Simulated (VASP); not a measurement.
# PbSe in VASP: further runs

Runs on PbSe. Level: PBEsol. Tasks: surface energy.

All numbers are computed with VASP 6.6.1; they aren't measurements. Logs are shortened: lines on timing, memory, paths and dates and some standing lists are left out, and cuts for length are marked.

### Step 1. The structure

The cell holds a slab with vacuum, 6 atoms: a = 4.310 Å, b = 4.310 Å, c = 15.095 Å, α = 90.00°, β = 90.00°, γ = 90.00°.

### Step 2. Surface energy, PBEsol

The input, INCAR.step1:

```
SYSTEM = PbSe
PREC = Accurate
ENCUT = 280
EDIFF = 1E-6
ISMEAR = 0
SIGMA = 0.2
LREAL = .False.
LASPH = .True.
ALGO = Normal
NELM = 120
LWAVE = .False.
LCHARG = .False.
GGA = PS
KPAR = 8
```

The input, KPOINTS.step1:

```
Automatic mesh
0
Gamma
  6 6 18
  0 0 0
```

The input, POSCAR.step1:

```
PbSe
1.0
    4.3096683404      0.0000000000      0.0000000000
    0.0000000000      4.3096683404      0.0000000000
    2.1548341701      2.1548341701      3.0473957081
Pb Se
1 1
Direct
    0.0000000000      0.0000000000      0.0000000000
    0.5000000000      0.5000000000      0.0000000000
```

The input, INCAR.step2:

```
SYSTEM = PbSe
PREC = Accurate
ENCUT = 280
EDIFF = 1E-6
ISMEAR = 0
SIGMA = 0.2
LREAL = .False.
LASPH = .True.
ALGO = Normal
NELM = 120
LWAVE = .False.
LCHARG = .False.
GGA = PS
KPAR = 8
LVHAR = .True.
LVACPOTAV = .True.
LDIPOL = .True.
IDIPOL = 3
DIPOL = 0.5 0.5 0.5
```

The input, KPOINTS.step2:

```
Automatic mesh
0
Gamma
  6 6 1
  0 0 0
```

The input, POSCAR.step2:

```
PbSe
1.0
    4.3096683404      0.0000000000      0.0000000000
    0.0000000000      4.3096683404      0.0000000000
    0.0000000000      0.0000000000     15.0947914145
Pb Se
3 3
Direct
    0.2500000000      0.2500000000      0.2981160770
    0.7500000000      0.7500000000      0.5000000000
    0.2500000000      0.2500000000      0.7018839230
    0.7500000000      0.7500000000      0.2981160770
    0.2500000000      0.2500000000      0.5000000000
    0.7500000000      0.7500000000      0.7018839230
```

Potentials or basis: VASP PAW PBE potentials, release 64 (Pb_d, Se).

Command:

```
$ cat potpaw_PBE.64/Pb_d/POTCAR potpaw_PBE.64/Se/POTCAR > POTCAR
$ cp INCAR.step1 INCAR
$ cp KPOINTS.step1 KPOINTS
$ cp POSCAR.step1 POSCAR
$ mpirun -np 8 vasp_std > vasp.out
$ rm WAVECAR CHG
$ cp INCAR.step2 INCAR
$ cp KPOINTS.step2 KPOINTS
$ cp POSCAR.step2 POSCAR
$ mpirun -np 8 vasp_std > vasp.out
```

OUTCAR:

```text
SYSTEM = PbSe
   PREC = Accurate
   ENCUT = 280
   EDIFF = 1E-6
   ISMEAR = 0
   LREAL = .False.
   LASPH = .True.
   NELM = 120
   GGA = PS

 Found     10 irreducible k-points:

 Following reciprocal coordinates:
            Coordinates               Weight
  0.000000  0.000000  0.000000      1.000000
  0.166667  0.000000  0.000000      4.000000
  0.333333  0.000000  0.000000      4.000000
  0.500000  0.000000  0.000000      2.000000
  0.166667  0.166667  0.000000      4.000000
  0.333333  0.166667  0.000000      8.000000
   k-points           NKPTS =     10   k-points in BZ     NKDIM =     10   number of bands    NBANDS=     36
   number of dos      NEDOS =    301   number of ions     NIONS =      6
   total plane-waves  NPLWV =  48384
   dimension x,y,z NGX =    24 NGY =   24 NGZ =   84
   dimension x,y,z NGXF=    48 NGYF=   48 NGZF=  168
   ions per type =               3   3
   NGX,Y,Z   is equivalent  to a cutoff of   9.26,  9.26,  9.25 a.u.
   NGXF,Y,Z  is equivalent  to a cutoff of  18.52, 18.52, 18.50 a.u.
 SYSTEM =  PbSe
   PREC   = accura    normal or accurate (medium, high low for compatibility)
   ISTART =      0    job   : 0-new  1-cont  2-samecut
   ICHARG =      2    charge: 1-file 2-atom 10-const
   ISPIN  =      1    spin polarized calculation?
   LNONCOLLINEAR =      F non collinear calculations
   LSORBIT =      F    spin-orbit coupling
   LASPH  =      T    aspherical Exc in radial PAW
   ENCUT  =  280.0 eV  20.58 Ry    4.54 a.u.   5.88  5.88 20.60*2*pi/ulx,y,z
   NELM   =    120;   NELMIN=  2; NELMDL= -5     # of ELM steps
   EDIFF  = 0.1E-05   stopping-criterion for ELM
   LREAL  =      F    real-space projection
   EDIFFG = 0.1E-04   stopping-criterion for IOM
   NSW    =      0    number of steps for IOM
   IBRION =     -1    ionic relax: 0-MD 1-quasi-New 2-CG
   NFREE  =      0    steps in history (QN), initial steepest desc. (CG)
   ISIF   =      2    stress and relaxation
   ISYM   =      2    0-nonsym 1-usesym 2-fastsym
   POTIM  = 0.5000    time-step for ionic-motion
   TEBEG  =    0.0;   TEEND  =   0.0 temperature during run

   SCALEE = 1.0000    scale energy and forces
   PSTRESS=    0.0 pullay stress
   NELECT =      60.0000    total number of electrons
   NUPDOWN=      -1.0000    fix difference up-down
   EMIN   =  10.00;   EMAX   =-10.00  energy-range for DOS
   EFERMI =   0.00;   METHOD = LEGACY
   ISMEAR =     0;   SIGMA  =   0.20  broadening in eV -4-tet -1-fermi 0-gaus
   EFERMI_NEDOS =   21; number of points for ismear=-14 and -15
   IALGO  =     38    algorithm
   IMIX   =      4    mixing-type and parameters
     AMIX     =   0.40;   BMIX     =  1.00
     AMIX_MAG =   1.60;   BMIX_MAG =  1.00
  volume/ion in A,a.u.               =      46.73       315.33
  Fermi-wavevector in a.u.,A,eV,Ry     =   0.979235  1.850486 13.046646  0.958901
  Thomas-Fermi vector in A             =   2.110073
   LORBIT       =      0    0 simple, 1 ext, 2 COOP (PROOUT), +10 PAW based schemes
   GGA     = PS    functional components
   LHFCALC =     F    Hartree Fock is set to
   AEXX    =    0.0000 exact exchange contribution
   IVDW    =     0    specifies the selected vdW correction
   LEPSILON=     F    determine dielectric tensor
   LRPA    =     F    only Hartree local field effects (RPA)

   CSHIFT  =0.1000    complex shift for real part using Kramers Kronig

   OMEGAMAX=  -1.0    maximum frequency
 non-spin polarized calculation
 Gauss-broadening in eV      SIGMA  =   0.20
  energy-cutoff  :      280.00
  volume of cell :      280.36
 maximum number of plane-waves:      3040
 NGX is ok and might be reduce to    24
   NGX = 11   NGY = 11   NGZ = 41

 number of electron      59.9999938 magnetization

 DIPCOR: dipole corrections for dipol
 direction  3 min pos     1,
 dipolmoment           0.000000      0.000000     -0.000000 electrons x Angstroem
 Tr[quadrupol]      -133.676458

 energy correction for charged system         0.000000 eV

 dipol+quadrupol energy correction           -0.000000 eV

 added-field ion interaction          0.000000 eV  (added to PSCEN)

 Free energy of the ion-electron system (eV)
  ---------------------------------------------------
  ext. energy  EPLUGINS =         0.00000000
  ---------------------------------------------------
  free energy    TOTEN  =       -26.02994876 eV

  energy without entropy =      -26.02945037  energy(sigma->0) =      -26.02969957

 E-fermi :   1.5520     XC(G=0):  -6.6443

 val. band max:        1.1895334455   @ k =   0.5000   0.0000   0.0000
 cond. band min:       1.9133979185   @ k =   0.5000   0.0000   0.0000
 fundamental gap:      0.7238644730
 Fermi energy:         1.5519827850

 k-point     1 :       0.0000    0.0000    0.0000
  band No.  band energies     occupation
      1     -15.6198      2.00000
      2     -15.6039      2.00000
      3     -15.5179      2.00000
      4     -15.5179      2.00000
      5     -15.5173      2.00000
      6     -15.5173      2.00000
[... 28 lines left out ...]
     35       6.0886      0.00000
     36       6.1040      0.00000

 k-point     2 :       0.1667    0.0000    0.0000
  band No.  band energies     occupation
      1     -15.6106      2.00000
      2     -15.5960      2.00000
      3     -15.5205      2.00000
      4     -15.5205      2.00000
      5     -15.5174      2.00000
      6     -15.5172      2.00000
[... 28 lines left out ...]
     35       5.1609      0.00000
     36       5.2457      0.00000

 k-point     3 :       0.3333    0.0000    0.0000
  band No.  band energies     occupation
      1     -15.5933      2.00000
      2     -15.5814      2.00000
      3     -15.5266      2.00000
      4     -15.5260      2.00000
      5     -15.5171      2.00000
      6     -15.5164      2.00000
[... 28 lines left out ...]
     35       3.7461      0.00000
     36       3.9532      0.00000

 k-point     4 :       0.5000    0.0000    0.0000
  band No.  band energies     occupation
      1     -15.5850      2.00000
      2     -15.5748      2.00000
      3     -15.5297      2.00000
      4     -15.5286      2.00000
      5     -15.5171      2.00000
      6     -15.5159      2.00000
[... 28 lines left out ...]
     35       3.1797      0.00000
     36       3.3702      0.00000

 k-point     5 :       0.1667    0.1667    0.0000
  band No.  band energies     occupation
      1     -15.6034      2.00000
      2     -15.5892      2.00000
      3     -15.5207      2.00000
      4     -15.5203      2.00000
      5     -15.5199      2.00000
      6     -15.5198      2.00000
[... 28 lines left out ...]
     35       4.1714      0.00000
     36       5.4902      0.00000

 k-point     6 :       0.3333    0.1667    0.0000
  band No.  band energies     occupation
      1     -15.5894      2.00000
      2     -15.5764      2.00000
      3     -15.5261      2.00000
      4     -15.5257      2.00000
      5     -15.5198      2.00000
      6     -15.5194      2.00000
[... 28 lines left out ...]
     35       3.9278      0.00000
     36       5.0166      0.00000

 [... further k-points ...]
[... 5 lines left out ...]
  --------------------------------------------------------------------------------------
  -------------------------------------------------------------------------------------
  Total       -1.4447645     -1.4447645     -2.9329009      0.0000000     -0.0000000     -0.0000000
  in kB       -8.2564399     -8.2564399    -16.7607386      0.0000000     -0.0000000     -0.0000000
  external PRESSURE =     -11.0912062 kB  Pullay stress =       0.0000000 kB

 VOLUME and BASIS-vectors are now :
 -----------------------------------------------------------------------------
  energy-cutoff  :      280.00
  volume of cell :      280.36
      direct lattice vectors                 reciprocal lattice vectors
     4.309668340  0.000000000  0.000000000     0.232036417  0.000000000  0.000000000
     0.000000000  4.309668340  0.000000000     0.000000000  0.232036417  0.000000000
     0.000000000  0.000000000 15.094791414     0.000000000  0.000000000  0.066248017

 POSITION                                       TOTAL-FORCE (eV/Angst)
 -----------------------------------------------------------------------------------
      1.07742      1.07742      4.50000        -0.000000      0.000000      0.349041
      3.23225      3.23225      7.54740         0.000000     -0.000000      0.000000
      1.07742      1.07742     10.59479        -0.000000      0.000000     -0.349041
      3.23225      3.23225      4.50000         0.000000     -0.000000      0.093163
      1.07742      1.07742      7.54740         0.000000     -0.000000      0.000000
      3.23225      3.23225     10.59479        -0.000000     -0.000000     -0.093163
 -----------------------------------------------------------------------------------
    total drift:                                0.000000      0.000000     -0.000000

  FREE ENERGIE OF THE ION-ELECTRON SYSTEM (eV)
  ---------------------------------------------------
  free  energy   TOTEN  =       -26.0299487643 eV

  energy  without entropy=      -26.0294503662  energy(sigma->0) =      -26.02969957

 vacuum level on the upper side and lower side of the slab         5.535         5.535
```

Wall time 12 s (8 MPI ranks of AMD EPYC 9R45 (Zen 5), shared host); peak memory 0.21 GiB.

Results:

```yaml
Free_energy: -26.0299 eV
Largest_force: 0.349 eV/Å
Band_gap_on_the_k_mesh: 0.72 eV, direct
Ionisation_potential_of_the_upper_face: 4.35 eV
```

Forces in eV/Å, atoms in the order of the input:
```
Pb   0.000  0.000  0.349
Pb   0.000  0.000  0.000
Pb   0.000  0.000 -0.349
Se   0.000  0.000  0.093
Se   0.000  0.000  0.000
Se   0.000  0.000 -0.093
```

Levels at points of the mesh, in eV from the valence-band top:
| k point | band 28 | band 29 | band 30 | band 31 | band 32 | band 33 |
| --- | --- | --- | --- | --- | --- | --- |
| (0.00, 0.00, 0.00) | -1.80 | -1.76 | -1.00 | 2.21 | 2.37 | 3.91 |
| (0.50, 0.00, 0.00) | -0.29 | -0.13 | 0.00 | 0.72 | 0.88 | 1.37 |
| (0.50, 0.50, 0.00) | -2.26 | -2.10 | -0.65 | 1.73 | 3.65 | 3.97 |

Caveat: the cutoff is under 1.25 times the usual one of these potentials, so pressure, stress and relaxed cells hold a basis-set (Pulay) error; the PAW data sets were made with another functional, which shifts forces and pressure a little; spin-orbit coupling is left out, which as a rule narrows the gap of such compounds by several tenths of an eV.

(Continued in part 2 of 2.)
